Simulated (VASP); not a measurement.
# CsSnBr3 (Pm-3m) in VASP: single point with PBEsol

Aim: the single point of CsSnBr3 with PBEsol.

Everything below comes from runs of VASP 6.6.1. Logs are shortened: lines on timing, memory, paths and dates and some standing lists are left out, and cuts for length are marked.

## 1. The cell of the first run

Symmetry: Pm-3m, No. 221, cubic system. Conventional cell: a = 5.839 Å, b = 5.839 Å, c = 5.839 Å, α = 90.00°, β = 90.00°, γ = 90.00°. Cs (site symmetry m-3m) has 12 Br at 4.13 Å and 8 Sn at 5.06 Å within 5.4 Å. Sn (site symmetry m-3m) has 6 Br at 2.92 Å within 3.8 Å. Br (site symmetry 4/mmm) has 2 Sn at 2.92 Å within 3.8 Å.

## 2. Single point, PBEsol

File INCAR:

```
SYSTEM = CsSnBr3
ALGO = Normal
EDIFF = 1E-6
ENCUT = 500
GGA = PS
GGA_COMPAT = .False.
ISIF = 2
ISMEAR = 0
LASPH = .True.
LCHARG = .False.
LREAL = .False.
LWAVE = .False.
NBANDS = 30
NELM = 120
PREC = Accurate
SIGMA = 0.01
```

File KPOINTS:

```
k-points
0
Gamma
  4 4 4
  0 0 0
```

File POSCAR:

```
CsSnBr3
1.0
    5.8390056100      0.0000000000      0.0000000000
    0.0000000000      5.8390056100      0.0000000000
    0.0000000000      0.0000000000      5.8390056100
Cs Sn Br
1 1 3
Direct
    0.0000000000      0.0000000000      0.0000000000
    0.5000000000      0.5000000000      0.5000000000
    0.0000000000      0.5000000000      0.5000000000
    0.5000000000      0.5000000000      0.0000000000
    0.5000000000      0.0000000000      0.5000000000
```

Potentials or basis: VASP PAW PBE potentials, release 64 (Cs_sv, Sn_d, Br).

The run is started by

```bash
cat potpaw_PBE.64/Cs_sv/POTCAR potpaw_PBE.64/Sn_d/POTCAR potpaw_PBE.64/Br/POTCAR > POTCAR
mpirun -np 1 vasp_std > vasp.out
```

OUTCAR:

```text
SYSTEM = CsSnBr3
   EDIFF = 1E-6
   ENCUT = 500
   GGA = PS
   ISIF = 2
   ISMEAR = 0
   LASPH = .True.
   LREAL = .False.
   NELM = 120
   PREC = Accurate

 ion  position               nearest neighbor table
   1  0.000  0.000  0.000-
   2  0.500  0.500  0.500-   3 2.92   4 2.92   5 2.92   4 2.92   5 2.92   3 2.92
   3  0.000  0.500  0.500-   2 2.92   2 2.92
   4  0.500  0.500  0.000-   2 2.92   2 2.92
   5  0.500  0.000  0.500-   2 2.92   2 2.92

  LATTYP: Found a simple cubic cell.
 ALAT       =     5.8390056100

  Lattice vectors:

 A1 = (   5.8390056100,   0.0000000000,   0.0000000000)
 A2 = (   0.0000000000,   5.8390056100,   0.0000000000)
 A3 = (   0.0000000000,   0.0000000000,   5.8390056100)

Analysis of symmetry for initial positions (statically):
=====================================================================
 Subroutine PRICEL returns:
 Original cell was already a primitive cell.

 Routine SETGRP: Setting up the symmetry group for a
 simple cubic supercell.

 Subroutine GETGRP returns: Found 48 space group operations
 (whereof 48 operations were pure point group operations)
 out of a pool of 48 trial point group operations.

The static configuration has the point symmetry O_h .

Analysis of symmetry for dynamics (positions and initial velocities):
=====================================================================
 Subroutine PRICEL returns:
 Original cell was already a primitive cell.

 Routine SETGRP: Setting up the symmetry group for a
 simple cubic supercell.

 Subroutine GETGRP returns: Found 48 space group operations
 (whereof 48 operations were pure point group operations)
 out of a pool of 48 trial point group operations.

The dynamic configuration has the point symmetry O_h .

 Subroutine INISYM returns: Found 48 space group operations
 (whereof 48 operations are pure point group operations),
 and found     1 'primitive' translations

----------------------------------------------------------------------------------------

                                     Primitive cell

  volume of cell :     199.0750

  direct lattice vectors                    reciprocal lattice vectors
     5.839005610  0.000000000  0.000000000     0.171262038  0.000000000  0.000000000
     0.000000000  5.839005610  0.000000000     0.000000000  0.171262038  0.000000000
     0.000000000  0.000000000  5.839005610     0.000000000  0.000000000  0.171262038

  length of vectors
     5.839005610  5.839005610  5.839005610     0.171262038  0.171262038  0.171262038

  position of ions in fractional coordinates (direct lattice)
     0.000000000  0.000000000  0.000000000
     0.500000000  0.500000000  0.500000000
     0.000000000  0.500000000  0.500000000
     0.500000000  0.500000000  0.000000000
     0.500000000  0.000000000  0.500000000

  ion indices of the primitive-cell ions
   primitive index   ion index
                 1           1
                 2           2
                 3           3
                 4           4
                 5           5

----------------------------------------------------------------------------------------

 KPOINTS: k-points

Automatic generation of k-mesh.
 Grid dimensions read from file:
 generate k-points for:    4    4    4

 Generating k-lattice:

  Cartesian coordinates                     Fractional coordinates (reciprocal lattice)
     0.042815509  0.000000000  0.000000000     0.250000000  0.000000000  0.000000000
     0.000000000  0.042815509  0.000000000     0.000000000  0.250000000  0.000000000
     0.000000000  0.000000000  0.042815509     0.000000000  0.000000000  0.250000000

  Length of vectors
     0.042815509  0.042815509  0.042815509

  Shift w.r.t. Gamma in fractional coordinates (k-lattice)
     0.000000000  0.000000000  0.000000000

 Subroutine IBZKPT returns following result:
 ===========================================

 Found     10 irreducible k-points:

 Following reciprocal coordinates:
            Coordinates               Weight
  0.000000  0.000000  0.000000      1.000000
  0.250000  0.000000  0.000000      6.000000
  0.500000  0.000000  0.000000      3.000000
  0.250000  0.250000  0.000000     12.000000
  0.500000  0.250000  0.000000     12.000000
  0.500000  0.500000  0.000000      3.000000
  0.250000  0.250000  0.250000      8.000000
  0.500000  0.250000  0.250000     12.000000
  0.500000  0.500000  0.250000      6.000000
  0.500000  0.500000  0.500000      1.000000
   k-points           NKPTS =     10   k-points in BZ     NKDIM =     10   number of bands    NBANDS=     30
   number of dos      NEDOS =    301   number of ions     NIONS =      5
   total plane-waves  NPLWV = 110592
   dimension x,y,z NGX =    48 NGY =   48 NGZ =   48
   dimension x,y,z NGXF=    96 NGYF=   96 NGZF=   96
   ions per type =               1   1   3
   NGX,Y,Z   is equivalent  to a cutoff of  13.67, 13.67, 13.67 a.u.
   NGXF,Y,Z  is equivalent  to a cutoff of  27.33, 27.33, 27.33 a.u.
 SYSTEM =  CsSnBr3
   PREC   = accura    normal or accurate (medium, high low for compatibility)
   ISTART =      0    job   : 0-new  1-cont  2-samecut
   ICHARG =      2    charge: 1-file 2-atom 10-const
   ISPIN  =      1    spin polarized calculation?
   LNONCOLLINEAR =      F non collinear calculations
   LSORBIT =      F    spin-orbit coupling
   LASPH  =      T    aspherical Exc in radial PAW
   ENCUT  =  500.0 eV  36.75 Ry    6.06 a.u.  10.65 10.65 10.65*2*pi/ulx,y,z
   NELM   =    120;   NELMIN=  2; NELMDL= -5     # of ELM steps
   EDIFF  = 0.1E-05   stopping-criterion for ELM
   LREAL  =      F    real-space projection
   EDIFFG = 0.1E-04   stopping-criterion for IOM
   NSW    =      0    number of steps for IOM
   IBRION =     -1    ionic relax: 0-MD 1-quasi-New 2-CG
   NFREE  =      0    steps in history (QN), initial steepest desc. (CG)
   ISIF   =      2    stress and relaxation
   ISYM   =      2    0-nonsym 1-usesym 2-fastsym
   POTIM  = 0.5000    time-step for ionic-motion
   TEBEG  =    0.0;   TEEND  =   0.0 temperature during run
   PSTRESS=    0.0 pullay stress
   NELECT =      44.0000    total number of electrons
   NUPDOWN=      -1.0000    fix difference up-down
   EMIN   =  10.00;   EMAX   =-10.00  energy-range for DOS
   EFERMI =   0.00;   METHOD = LEGACY
   ISMEAR =     0;   SIGMA  =   0.01  broadening in eV -4-tet -1-fermi 0-gaus
   EFERMI_NEDOS =   21; number of points for ismear=-14 and -15
   IALGO  =     38    algorithm
   IMIX   =      4    mixing-type and parameters
     AMIX     =   0.40;   BMIX     =  1.00
     AMIX_MAG =   1.60;   BMIX_MAG =  1.00
  volume/ion in A,a.u.               =      39.81       268.68
  Fermi-wavevector in a.u.,A,eV,Ry     =   0.989814  1.870477 13.330054  0.979731
  Thomas-Fermi vector in A             =   2.121439
   LORBIT       =      0    0 simple, 1 ext, 2 COOP (PROOUT), +10 PAW based schemes
   GGA     = PS    functional components
   LHFCALC =     F    Hartree Fock is set to
   AEXX    =    0.0000 exact exchange contribution
   IVDW    =     0    specifies the selected vdW correction
   LEPSILON=     F    determine dielectric tensor
   LRPA    =     F    only Hartree local field effects (RPA)
 non-spin polarized calculation
 Gauss-broadening in eV      SIGMA  =   0.01
  energy-cutoff  :      500.00
  volume of cell :      199.07
 maximum number of plane-waves:      5078
 NGX is ok and might be reduce to    48
   NGX = 21   NGY = 21   NGZ = 21

 number of electron      44.0000008 magnetization

 Free energy of the ion-electron system (eV)
  ---------------------------------------------------
  ext. energy  EPLUGINS =         0.00000000
  ---------------------------------------------------
  free energy    TOTEN  =       -16.73892014 eV

  energy without entropy =      -16.73892014  energy(sigma->0) =      -16.73892014

 E-fermi :   2.1485     XC(G=0):  -7.8360

 val. band max:        2.0471828139   @ k =   0.5000   0.5000   0.5000
 cond. band min:       2.4597930511   @ k =   0.5000   0.5000   0.5000
 fundamental gap:      0.4126102372
 Fermi energy:         2.1484970520

 k-point     1 :       0.0000    0.0000    0.0000
  band No.  band energies     occupation
      1     -20.1671      2.00000
      2     -20.0512      2.00000
      3     -20.0512      2.00000
      4     -20.0223      2.00000
      5     -20.0223      2.00000
      6     -20.0223      2.00000
[... 22 lines left out ...]
     29       6.9169      0.00000
     30       6.9169      0.00000

 k-point     2 :       0.2500    0.0000    0.0000
  band No.  band energies     occupation
      1     -20.1665      2.00000
      2     -20.0512      2.00000
      3     -20.0482      2.00000
      4     -20.0224      2.00000
      5     -20.0224      2.00000
      6     -20.0223      2.00000
[... 22 lines left out ...]
     29       6.2153      0.00000
     30       6.9659      0.00000

 k-point     3 :       0.5000    0.0000    0.0000
  band No.  band energies     occupation
      1     -20.1658      2.00000
      2     -20.0512      2.00000
      3     -20.0451      2.00000
      4     -20.0226      2.00000
      5     -20.0226      2.00000
      6     -20.0223      2.00000
[... 22 lines left out ...]
     29       6.6204      0.00000
     30       7.1086      0.00000

 k-point     4 :       0.2500    0.2500    0.0000
  band No.  band energies     occupation
      1     -20.1659      2.00000
      2     -20.0497      2.00000
      3     -20.0466      2.00000
      4     -20.0225      2.00000
      5     -20.0224      2.00000
      6     -20.0224      2.00000
[... 22 lines left out ...]
     29       6.5563      0.00000
     30       7.0210      0.00000

 k-point     5 :       0.5000    0.2500    0.0000
  band No.  band energies     occupation
      1     -20.1654      2.00000
      2     -20.0493      2.00000
      3     -20.0439      2.00000
      4     -20.0226      2.00000
      5     -20.0226      2.00000
      6     -20.0224      2.00000
[... 22 lines left out ...]
     29       6.9263      0.00000
     30       7.2555      0.00000

 k-point     6 :       0.5000    0.5000    0.0000
  band No.  band energies     occupation
      1     -20.1649      2.00000
      2     -20.0482      2.00000
      3     -20.0419      2.00000
      4     -20.0227      2.00000
      5     -20.0226      2.00000
      6     -20.0226      2.00000
[... 22 lines left out ...]
     29       7.3154      0.00000
     30       7.3160      0.00000

 k-point     7 :       0.2500    0.2500    0.2500
  band No.  band energies     occupation
      1     -20.1654      2.00000
      2     -20.0466      2.00000
      3     -20.0466      2.00000
      4     -20.0226      2.00000
      5     -20.0226      2.00000
      6     -20.0225      2.00000
[... 22 lines left out ...]
     29       7.1337      0.00000
     30       7.1337      0.00000

 k-point     8 :       0.5000    0.2500    0.2500
  band No.  band energies     occupation
      1     -20.1649      2.00000
      2     -20.0466      2.00000
      3     -20.0435      2.00000
      4     -20.0227      2.00000
      5     -20.0226      2.00000
      6     -20.0225      2.00000
[... 22 lines left out ...]
     29       6.9536      0.00000
     30       6.9713      0.00000

 k-point     9 :       0.5000    0.5000    0.2500
  band No.  band energies     occupation
      1     -20.1644      2.00000
      2     -20.0450      2.00000
      3     -20.0419      2.00000
      4     -20.0227      2.00000
      5     -20.0227      2.00000
      6     -20.0227      2.00000
[... 22 lines left out ...]
     29       6.6272      0.00000
     30       7.2189      0.00000

 k-point    10 :       0.5000    0.5000    0.5000
  band No.  band energies     occupation
      1     -20.1639      2.00000
      2     -20.0419      2.00000
      3     -20.0419      2.00000
      4     -20.0227      2.00000
      5     -20.0227      2.00000
      6     -20.0227      2.00000
[... 22 lines left out ...]
     29       6.3506      0.00000
     30       7.6723      0.00000

------------------------ aborting loop because EDIFF is reached ----------------------------------------

  FORCE on cell =-STRESS in cart. coord.  units (eV):
  Direction    XX          YY          ZZ          XY          YZ          ZX
  --------------------------------------------------------------------------------------
  -------------------------------------------------------------------------------------
  Total       -0.7679404     -0.7679404     -0.7679404     -0.0000000      0.0000000     -0.0000000
  in kB       -6.1804690     -6.1804690     -6.1804690     -0.0000000      0.0000000     -0.0000000
  external PRESSURE =      -6.1804690 kB  Pullay stress =       0.0000000 kB

 VOLUME and BASIS-vectors are now :
 -----------------------------------------------------------------------------
  energy-cutoff  :      500.00
  volume of cell :      199.07
      direct lattice vectors                 reciprocal lattice vectors
     5.839005610  0.000000000  0.000000000     0.171262038  0.000000000  0.000000000
     0.000000000  5.839005610  0.000000000     0.000000000  0.171262038  0.000000000
     0.000000000  0.000000000  5.839005610     0.000000000  0.000000000  0.171262038

 POSITION                                       TOTAL-FORCE (eV/Angst)
 -----------------------------------------------------------------------------------
      0.00000      0.00000      0.00000         0.000000      0.000000      0.000000
      2.91950      2.91950      2.91950         0.000000      0.000000      0.000000
      0.00000      2.91950      2.91950         0.000000      0.000000      0.000000
      2.91950      2.91950      0.00000         0.000000      0.000000      0.000000
      2.91950      0.00000      2.91950         0.000000      0.000000      0.000000
 -----------------------------------------------------------------------------------
    total drift:                                0.000000     -0.000000     -0.000000

  FREE ENERGIE OF THE ION-ELECTRON SYSTEM (eV)
  ---------------------------------------------------
  free  energy   TOTEN  =       -16.7389201372 eV

  energy  without entropy=      -16.7389201372  energy(sigma->0) =      -16.73892014
```

Run time: 51 s. Hardware: 1 thread of AMD EPYC 7R13 (Zen 3), shared host; peak memory 0.31 GiB.

Results:

| Item | Value |
| --- | --- |
| Free energy | -16.7389 eV |
| Pressure | -0.6 GPa |
| Band gap on the k mesh | 0.41 eV |

Levels at points of the mesh, in eV from the valence-band top:
| k point | band 19 | band 20 | band 21 | band 22 | band 23 | band 24 | band 25 | band 26 |
| --- | --- | --- | --- | --- | --- | --- | --- | --- |
| (0.00, 0.00, 0.00) | -2.98 | -2.85 | -2.85 | -2.85 | 2.13 | 3.22 | 3.22 | 3.86 |
| (0.50, 0.00, 0.00) | -3.12 | -2.97 | -2.97 | -1.99 | 1.42 | 3.60 | 4.20 | 4.29 |
| (0.50, 0.50, 0.00) | -3.25 | -3.25 | -2.49 | -0.97 | 0.96 | 0.96 | 3.87 | 4.34 |
| (0.50, 0.50, 0.50) | -2.47 | -2.47 | -2.47 | 0.00 | 0.41 | 0.41 | 0.41 | 3.64 |

Caveat: semilocal functionals underestimate gaps, and a narrow one can read as zero; the PAW data sets were made with another functional, which shifts forces and pressure a little; spin-orbit coupling is left out, which moves the levels of the heavy elements. A k mesh can miss the band edges.
